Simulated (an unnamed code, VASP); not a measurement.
## Cross-check of CuSe2O5 between VASP and the unnamed code

Aim: how closely do two programs agree when they are given the same cell, functional and k mesh? The cell is taken from a series of runs on this material, whose earlier steps may have relaxed, scaled, displaced or heated it; both programs get it as it stands.

Calculated with the unnamed code; plane waves, with VASP 6.6.1 beside it; PBEsol, DFT+U.

### Step 1. Set-up

Symmetry: C2/c, No. 15, monoclinic system. The conventional cell has a = 12.387 Å, b = 4.870 Å, c = 7.992 Å, α = 90.00°, β = 111.95°, γ = 90.00°. Nearest to Cu lie 4 O at 1.94 to 1.95 Å. Nearest to Se lie 3 O at 1.66 to 1.84 Å. Nearest to O lie 2 Se at 1.84 Å. Nearest to O lie 1 Se at 1.66 Å and 1 Cu at 1.94 Å. O has 1 Se at 1.67 Å and 1 Cu at 1.95 Å nearest. Farther neighbours and most contacts between anions are not listed.

### Step 2. The unnamed code: single point, PBEsol, DFT+U

The unnamed code runs on its default PAW (the set named soft_2) files.

With cell and atoms fixed, the geometry can't cause a difference; cores, projectors, grids and the points listed under the comparison can.

File input.yaml:

```yaml
crystal:
  lattice:
    - [6.19345, -2.43495, 0.0]
    - [6.19345, 2.43495, 0.0]
    - [-2.9876642322, 0.0, 7.4122284993]
  atoms:
    - { symbol: Cu, position: [0.5, 0.5, 0.5], spin: 1.0 }
    - { symbol: Cu, position: [0.5, 0.5, 0.0], spin: 1.0 }
    - { symbol: Se, position: [0.0754, 0.2044, 0.82983] }
    - { symbol: Se, position: [0.7956, 0.9246, 0.67017] }
    - { symbol: Se, position: [0.9246, 0.7956, 0.17017] }
    - { symbol: Se, position: [0.2044, 0.0754, 0.32983] }
    - { symbol: O, position: [0.118, 0.882, 0.75] }
    - { symbol: O, position: [0.882, 0.118, 0.25] }
    - { symbol: O, position: [0.8503, 0.4009, 0.6593] }
    - { symbol: O, position: [0.5991, 0.1497, 0.8407] }
    - { symbol: O, position: [0.1497, 0.5991, 0.3407] }
    - { symbol: O, position: [0.4009, 0.8503, 0.1593] }
    - { symbol: O, position: [0.8537, 0.3987, 0.9874] }
    - { symbol: O, position: [0.6013, 0.1463, 0.5126] }
    - { symbol: O, position: [0.1463, 0.6013, 0.0126] }
    - { symbol: O, position: [0.3987, 0.8537, 0.4874] }
magnetization:
  spin_polarized: true
kpoints:
  mp_grid: { grid: [8, 8, 4] }
hamiltonian:
  xc: pbesol
  hubbard:
    occupation_matrices:
      a0_more:
        matrix:
          - [0.9942, -0.0009, 0.0018, 0.0021, 0.0037]
          - [-0.0009, 0.9923, 0.0045, 0.0014, -0.0021]
          - [0.0018, 0.0045, 0.9925, -0.0005, 0.0015]
          - [0.0021, 0.0014, -0.0005, 0.995, -0.0019]
          - [0.0037, -0.0021, 0.0015, -0.0019, 0.9898]
      a0_less:
        matrix:
          - [0.9283, 0.0768, -0.0582, 0.0402, 0.1491]
          - [0.0768, 0.8996, 0.0764, -0.0434, -0.174]
          - [-0.0582, 0.0764, 0.9368, 0.0342, 0.1343]
          - [0.0402, -0.0434, 0.0342, 0.973, -0.0858]
          - [0.1491, -0.174, 0.1343, -0.0858, 0.6698]
      a1_more:
        matrix:
          - [0.9942, -0.0009, -0.0018, 0.0021, -0.0037]
          - [-0.0009, 0.9923, -0.0045, 0.0014, 0.0021]
          - [-0.0018, -0.0045, 0.9925, 0.0005, 0.0015]
          - [0.0021, 0.0014, 0.0005, 0.995, 0.0019]
          - [-0.0037, 0.0021, 0.0015, 0.0019, 0.9898]
      a1_less:
        matrix:
          - [0.9283, 0.0768, 0.0582, 0.0402, -0.1491]
          - [0.0768, 0.8996, -0.0764, -0.0434, 0.174]
          - [0.0582, -0.0764, 0.9368, -0.0342, 0.1343]
          - [0.0402, -0.0434, -0.0342, 0.973, 0.0858]
          - [-0.1491, 0.174, 0.1343, 0.0858, 0.6698]
    sites:
      - { site: 0, l: d, u_eff: 6.0, starting_ns: [{ spin: up, occupation_matrix: a0_more }, { spin: down, occupation_matrix: a0_less }] }
      - { site: 1, l: d, u_eff: 6.0, starting_ns: [{ spin: up, occupation_matrix: a1_more }, { spin: down, occupation_matrix: a1_less }] }
    projectors: ortho-atomic
scf:
  occupations: { method: fermi_dirac, width: 0.05 }
  lower_state_search: "off"
checkpoint:
  write: ground.run
  compress: false
  write_wavefunctions: false
  write_every: 100000
```

Command:

```bash
$ dft run input.yaml --threads 32 --pin off --max-ram 92160MiB --backend cuda --events-out ev --progress --plain --runs-dir out --max-vram 78GiB
```

Numbers of over 12 decimals in the logs are rounded to 6 here.

The log of the run:

```text
Engine: dft, aarch64-unknown-linux-gnu
Pseudopotentials: kind: paw
Pseudopotential: Cu, paw, valence charge 19, recommended cutoff 420 eV (normal), Cu.paw
Pseudopotential: Se, paw, valence charge 16, recommended cutoff 420 eV (normal), Se.paw
Pseudopotential: O, paw, valence charge 6, recommended cutoff 420 eV (normal), O.paw
Functional definition: PBEsol
  exchange = pbesol_x
  correlation = pbesol_c
device memory: the entry about to start is reckoned to put 20.5 GiB on a device that reports 172.1 GiB free (of which the cap on the GPU budget leaves the run 78.0 GiB)
GPU FFT provider: cuFFT
GPU libraries: cuBLAS 13.8.1, cuFFT 12.4.0, cuSOLVER 12.3.2
GPU matrix products: emulated (plane waves: as basis.precision tells), large ones in fixed point in workspaces of 1.00 GiB
Crystal: 16 atoms, lattice volume = 223.564 Å³
Basis set: ecut = 420 eV, 4361 PW (Γ)
Bands: 99, of which v1, the nominal top of the filled ones, is band 81 counted from 1 (80 counted from 0)
Symmetry: 4 space group operations
Space group: C2/c (ITA 15), of the structure as read, at distance tolerance 6.1e-5 Å
Magnetic group: BNS 15.85 (UNI 92), of the structure as read, at distance tolerance 6.1e-5 Å
k-points: 78 of 256
Non-local potential: Cu, projectors of the file, l = 0: 3, l = 1: 2, l = 2: 3, l = 3: 1
Non-local potential: Se, projectors of the file, l = 0: 2, l = 1: 2, l = 2: 3, l = 3: 1
Non-local potential: O, projectors of the file, l = 0: 2, l = 1: 2, l = 2: 1
PAW form: soft (Blöchl's): semilocal exchange-correlation on the pseudo side does not see the compensation charge
PAW frozen core: Cu, regenerated for the run's functional, and the local potential with it (the file was generated under x = pbe(κ = 0.804, μ = 0.219515), c = pbe(β = 0.066725))
PAW frozen core: Se, regenerated for the run's functional, and the local potential with it (the file was generated under x = pbe(κ = 0.804, μ = 0.219515), c = pbe(β = 0.066725))
PAW frozen core: O, regenerated for the run's functional, and the local potential with it (the file was generated under x = pbe(κ = 0.804, μ = 0.219515), c = pbe(β = 0.066725))
PAW one-centre angular grid: Cu, 590 points (default); XC on 64 Gauss nodes
PAW one-centre angular grid: Se, 590 points (default); XC on 64 Gauss nodes
PAW one-centre angular grid: O, 110 points (default); XC on 64 Gauss nodes
Initial density: superposition of atomic densities (chi_scale 0.1, normalization cell, long waves kept (reshape's long-wave potential 0.19 eV rms))
Starting moments: Σ|m| = 2 μB on 2 of 16 sites
Initial wavefunctions: pseudopotential atomic-orbital guess
GPU buffer pool allocated for 109350 grid points (all kernels)
GPU transforms: local potential and band sums: pruned to the plane-wave sphere, on 45×45×54
Functional: x = pbesol(κ = 0.804, μ = 0.123457), c = pbesol(β = 0.046)
SCF iter   1: F=—  HF=-40475.429291 eV  |F-HF|=—  |Δ(HF+E_count)|=         —  Δρ=9.85e-2 (↑4.07e-2 ↓9.85e-2)  dr2=4.15e1  dr2_m=3.71e0  M=0.386 μB ∫|m|=0.427 μB  β_m=0.30  ethr=3.10e-3  ⟨swp⟩=5.8  Hψ=56445  notcnv=0  defer=108
preconditioner: auto → Kerker (q_TF=auto, 2.586 Å⁻¹)  [metal: Δε(μ)=0.002 eV  Ē_g=14.304 eV  σ=0.050 eV  W_gap=0.01  n_scr=62 (ndim 8)  ℏωp=25.6 eV  f_vac=0.104  D(μ)=3.19/eV (n_scr^D=14)]
spin=Collinear: Kerker preconditioning applied to the charge; magnetization (m = ρ↑ − ρ↓) channel mixes plain (no charge-response kernel on spin).
SCF iter   2: F=—  HF=-40469.146493 eV  |F-HF|=—  |Δ(HF+E_count)|=    6.28e0  Δρ=3.45e-2 (↑2.98e-2 ↓3.45e-2)  dr2=1.06e1  dr2_m=4.67e-1  M=1.548 μB ∫|m|=1.599 μB  β_m=0.30  ethr=3.10e-3  ⟨swp⟩=2.5  Hψ=31699  notcnv=0  defer=1728
SCF iter   3: F=—  HF=-40467.400940 eV  |F-HF|=—  |Δ(HF+E_count)|=    1.75e0  Δρ=2.26e-2 (↑1.70e-2 ↓2.26e-2)  dr2=4.23e0  dr2_m=2.28e-1  M=1.659 μB ∫|m|=1.720 μB  β_m=0.30  ethr=3.10e-3  ⟨swp⟩=2.3  Hψ=23480  notcnv=0  defer=1639
SCF iter   4: F=—  HF=-40466.756106 eV  |F-HF|=—  |Δ(HF+E_count)|=   6.45e-1  Δρ=1.68e-2 (↑1.04e-2 ↓1.68e-2)  dr2=8.36e-1  dr2_m=1.07e-1  M=1.982 μB ∫|m|=2.062 μB  β_m=1.00  ethr=2.61e-3  ⟨swp⟩=2.7  Hψ=22459  notcnv=0  defer=1635
SCF iter   5: F=—  HF=-40466.850339 eV  |F-HF|=—  |Δ(HF+E_count)|=   9.42e-2  Δρ=8.88e-3 (↑4.60e-3 ↓8.88e-3)  dr2=2.65e-1  dr2_m=1.63e-2  M=1.999 μB ∫|m|=2.135 μB  β_m=1.00  ethr=5.16e-4  ⟨swp⟩=2.5  Hψ=31780  notcnv=0  defer=1630
SCF iter   6: F=—  HF=-40466.848947 eV  |F-HF|=—  |Δ(HF+E_count)|=   1.39e-3  Δρ=5.32e-3 (↑3.33e-3 ↓5.32e-3)  dr2=1.43e-1  dr2_m=3.09e-3  M=2.000 μB ∫|m|=2.147 μB  β_m=1.00  ethr=1.64e-4  ⟨swp⟩=2.0  Hψ=14944  notcnv=0  defer=1630
SCF iter   7: F=—  HF=-40466.853532 eV  |F-HF|=—  |Δ(HF+E_count)|=   4.58e-3  Δρ=4.04e-3 (↑1.99e-3 ↓4.04e-3)  dr2=4.26e-2  dr2_m=3.11e-3  M=2.000 μB ∫|m|=2.143 μB  β_m=0.30  ethr=8.84e-5  ⟨swp⟩=2.0  Hψ=21157  notcnv=0  defer=1630
Mixer restart at iter 7: flushing history
spin-set hold released at iteration 7 (site moments contracting): the magnetisation degrees of freedom join the quasi-Newton model from the next iteration; the mixer history was flushed
SCF iter   8: F=—  HF=-40466.881545 eV  |F-HF|=—  |Δ(HF+E_count)|=   2.80e-2  Δρ=1.90e-3 (↑1.44e-3 ↓1.90e-3)  dr2=1.70e-2  dr2_m=2.31e-4  M=2.000 μB ∫|m|=2.146 μB  β_m=0.65  ethr=2.63e-5  ⟨swp⟩=1.6  Hψ=17920  notcnv=0  defer=1621
SCF iter   9: F=—  HF=-40466.922076 eV  |F-HF|=—  |Δ(HF+E_count)|=   4.05e-2  Δρ=1.73e-3 (↑1.73e-3 ↓1.32e-3)  dr2=1.30e-2  dr2_m=1.11e-4  M=2.000 μB ∫|m|=2.149 μB  β_m=0.59  ethr=1.05e-5  ⟨swp⟩=2.0  Hψ=27549  notcnv=0  defer=1621
[...]
SCF iter  11: F=—  HF=-40466.923727 eV  |F-HF|=—  |Δ(HF+E_count)|=   1.91e-3  Δρ=1.31e-3 (↑6.24e-4 ↓1.31e-3)  dr2=5.67e-3  dr2_m=5.74e-4  M=2.000 μB ∫|m|=2.151 μB  β_m=0.70  ethr=4.53e-6  ⟨swp⟩=2.0  Hψ=27531  notcnv=0  defer=1618
SCF iter  12: F=—  HF=-40466.922724 eV  |F-HF|=—  |Δ(HF+E_count)|=   1.00e-3  Δρ=1.83e-4 (↑1.34e-4 ↓1.83e-4)  dr2=4.27e-4  dr2_m=2.93e-6  M=2.000 μB ∫|m|=2.149 μB  β_m=0.75  ethr=3.50e-6  ⟨swp⟩=2.8  Hψ=25549  notcnv=0  defer=1618
SCF iter  13: F=—  HF=-40466.922676 eV  |F-HF|=—  |Δ(HF+E_count)|=   4.82e-5  Δρ=2.01e-4 (↑8.37e-5 ↓2.01e-4)  dr2=1.86e-4  dr2_m=1.36e-5  M=2.000 μB ∫|m|=2.149 μB  β_m=0.87  ethr=2.63e-7  ⟨swp⟩=2.0  Hψ=26886  notcnv=0  defer=1619
SCF iter  14: F=—  HF=-40466.922427 eV  |F-HF|=—  |Δ(HF+E_count)|=   2.49e-4  Δρ=1.85e-4 (↑8.13e-5 ↓1.85e-4)  dr2=1.85e-4  dr2_m=9.74e-6  M=2.000 μB ∫|m|=2.149 μB  β_m=0.85  ethr=1.15e-7  ⟨swp⟩=2.0  Hψ=25088  notcnv=0  defer=1619
SCF iter  15: F=—  HF=-40466.922537 eV  |F-HF|=—  |Δ(HF+E_count)|=   1.09e-4  Δρ=4.49e-5 (↑3.26e-5 ↓4.49e-5)  dr2=3.95e-5  dr2_m=1.86e-7  M=2.000 μB ∫|m|=2.149 μB  β_m=0.93  ethr=1.14e-7  ⟨swp⟩=2.0  Hψ=19545  notcnv=0  defer=1619
SCF iter  16: F=—  HF=-40466.922963 eV  |F-HF|=—  |Δ(HF+E_count)|=   4.26e-4  Δρ=2.66e-5 (↑2.60e-5 ↓2.66e-5)  dr2=8.79e-6  dr2_m=2.03e-8  M=2.000 μB ∫|m|=2.149 μB  β_m=0.81  ethr=2.44e-8  ⟨swp⟩=2.0  Hψ=20348  notcnv=0  defer=1619
SCF iter  17: F=—  HF=-40466.922962 eV  |F-HF|=—  |Δ(HF+E_count)|=   1.41e-6  Δρ=1.48e-5 (↑7.82e-6 ↓1.48e-5)  dr2=1.76e-6  dr2_m=3.77e-8  M=2.000 μB ∫|m|=2.149 μB  β_m=0.91  ethr=5.42e-9  ⟨swp⟩=2.0  Hψ=19895  notcnv=0  defer=1619
SCF iter  18: F=—  HF=-40466.922962 eV  |F-HF|=—  |Δ(HF+E_count)|=   2.25e-7  Δρ=6.90e-6 (↑4.06e-6 ↓6.90e-6)  dr2=1.48e-7  dr2_m=2.95e-8  M=2.000 μB ∫|m|=2.149 μB  β_m=0.95  ethr=1.09e-9  ⟨swp⟩=2.0  Hψ=19849  notcnv=0  defer=1619
SCF iter  19: F=—  HF=-40466.922962 eV  |F-HF|=—  |Δ(HF+E_count)|=   9.46e-8  Δρ=5.32e-6 (↑3.46e-6 ↓5.32e-6)  dr2=1.17e-7  dr2_m=6.65e-9  M=2.000 μB ∫|m|=2.149 μB  β_m=0.77  ethr=6.17e-11  ⟨swp⟩=3.0  Hψ=34775  notcnv=0
SCF iter  20: F=-40466.922962 eV  HF=-40466.922962 eV  |F-HF|=4.77e-9  |Δ(HF+E_count)|=   1.06e-8  Δρ=1.85e-6 (↑6.54e-7 ↓1.85e-6)  dr2=1.55e-8  dr2_m=1.31e-9  M=2.000 μB ∫|m|=2.149 μB  ethr=6.17e-11  ⟨swp⟩=2.0  Hψ=28708  notcnv=0
SCF 1 converged in 20 iterations: F = -40466.922962 eV  dr2 = 1.55e-8
  greatest PAW one-centre occupation: 1.000 electrons in one spin orbital (limit 2), on the Cu atom at site 0 (counted from 0), in its partial waves of l = 0
SCF converged after 20 iterations
Magnetization: 2.0000 μB (82.0000 up, 80.0000 down)
Absolute magnetization: 2.1220 μB (∫|ρ↑−ρ↓|, with the PAW one-centre terms)
Spin contamination: 0.0032 ħ² per cell (⟨S²⟩ above its minimum at these occupations)
Per-site moments (μB) at R_I (Å): [(0.628479, 0.799626), (0.628479, 0.799626), (0.00653971, 0.685548), (0.00653971, 0.685548), (0.00653971, 0.685548), (0.00653971, 0.685548), (0.015945, 0.757622), (0.015945, 0.757622), (0.061479, 0.685548), (0.061479, 0.685548), (0.061479, 0.685548), (0.061479, 0.685548), (0.061364, 0.690286), (0.061364, 0.690286), (0.061364, 0.690286), (0.061364, 0.690286)]
Free energy (F): -40466.922962 eV
Harris-Foulkes:  -40466.922962 eV  (|F-HF|=4.77e-9)
Internal energy: -40466.922951 eV  (E = F + TS)
E sigma→0 (E₀):  -40466.922956 eV
Entropy (-TS):   -0.000011 eV (-0.001 meV/atom)
Fermi energy:    6.696426 eV
--- Per-component energies (eV) ---
  E_band       = -3034.026992
  E_kinetic    = 2800.314753
  E_local      = -26284.330808  (includes V_loc(G=0)·N_el)
  E_nonlocal   = -1067.572889
  E_hartree    = 11763.078065
  E_xc         = -1305.875272
  E_vxc        = -1539.713646  (∫ρ·V_xc dr)
  E_hubbard    = 1.791980  (on-site DFT+U / exact-exchange correction)
  E_vhub       = -52.535843  (the Hubbard potential's part of the band-sum identity)
  E_paw        = -12265.883938  (= ΣΔE_a)
  E_vpaw       = -416.375238  (= ΣTr[D̂ρ^β])
  E_aug_tail   = 0.023028  (compensation charges beyond the density's cutoff)
  E_ewald      = -14113.266954
  E_core_change = 4.799085  (= ΣΔE_core)
  E_smearing   = -0.000011  (= −TS)
  E_closure    = 0.000000  (closes the sum)
  Σ components = -40466.922962   (vs F -40466.922962, Δ=0.00e0)
--- Specified on-site occupations, and those of the state reported ---
  electrons in the specified blocks: 18.7426 specified, 18.7066 found
  site 0 (l=d) ↓: largest change of an orbital's occupation 0.0212; electrons 4.4075 specified, 4.3875 found; spectral distance 0.0201
  site 1 (l=d) ↓: largest change of an orbital's occupation 0.0212; electrons 4.4075 specified, 4.3875 found; spectral distance 0.0201
  site 1 (l=d) ↑: largest change of an orbital's occupation 0.0020; electrons 4.9638 specified, 4.9658 found; spectral distance 0.0014
  site 0 (l=d) ↑: largest change of an orbital's occupation 0.0020; electrons 4.9638 specified, 4.9658 found; spectral distance 0.0014
Occupation matrices written to <dir>
```

Elapsed: 5.3 s, on 1 × NVIDIA GB200 (shared by up to 2 runs) with 32 threads of Arm Neoverse V2, shared host; peak memory 1.5 GiB.

Reading the cycles: dr2 is the Hartree energy of the density residual (eV), the measure of convergence; HF is the Harris–Foulkes estimate of the energy, which meets the free energy F at convergence.

(Continued in part 2 of 2.)

[Lines on the potential files, build, host, timing and source positions are cut from VASP's logs without a mark.]

[Logs are printed without paths, hosts, clocks, repeated set-up lines and the standing remarks that a program may print on its own settings, such as how far it seeks lower states.]

[Hosts, paths, dates, database ids (printed as entryN), source tags and the programs' standing remarks are cut or masked in the printed files.]

[VASP runs that did not converge can be left out without a line of their own.]
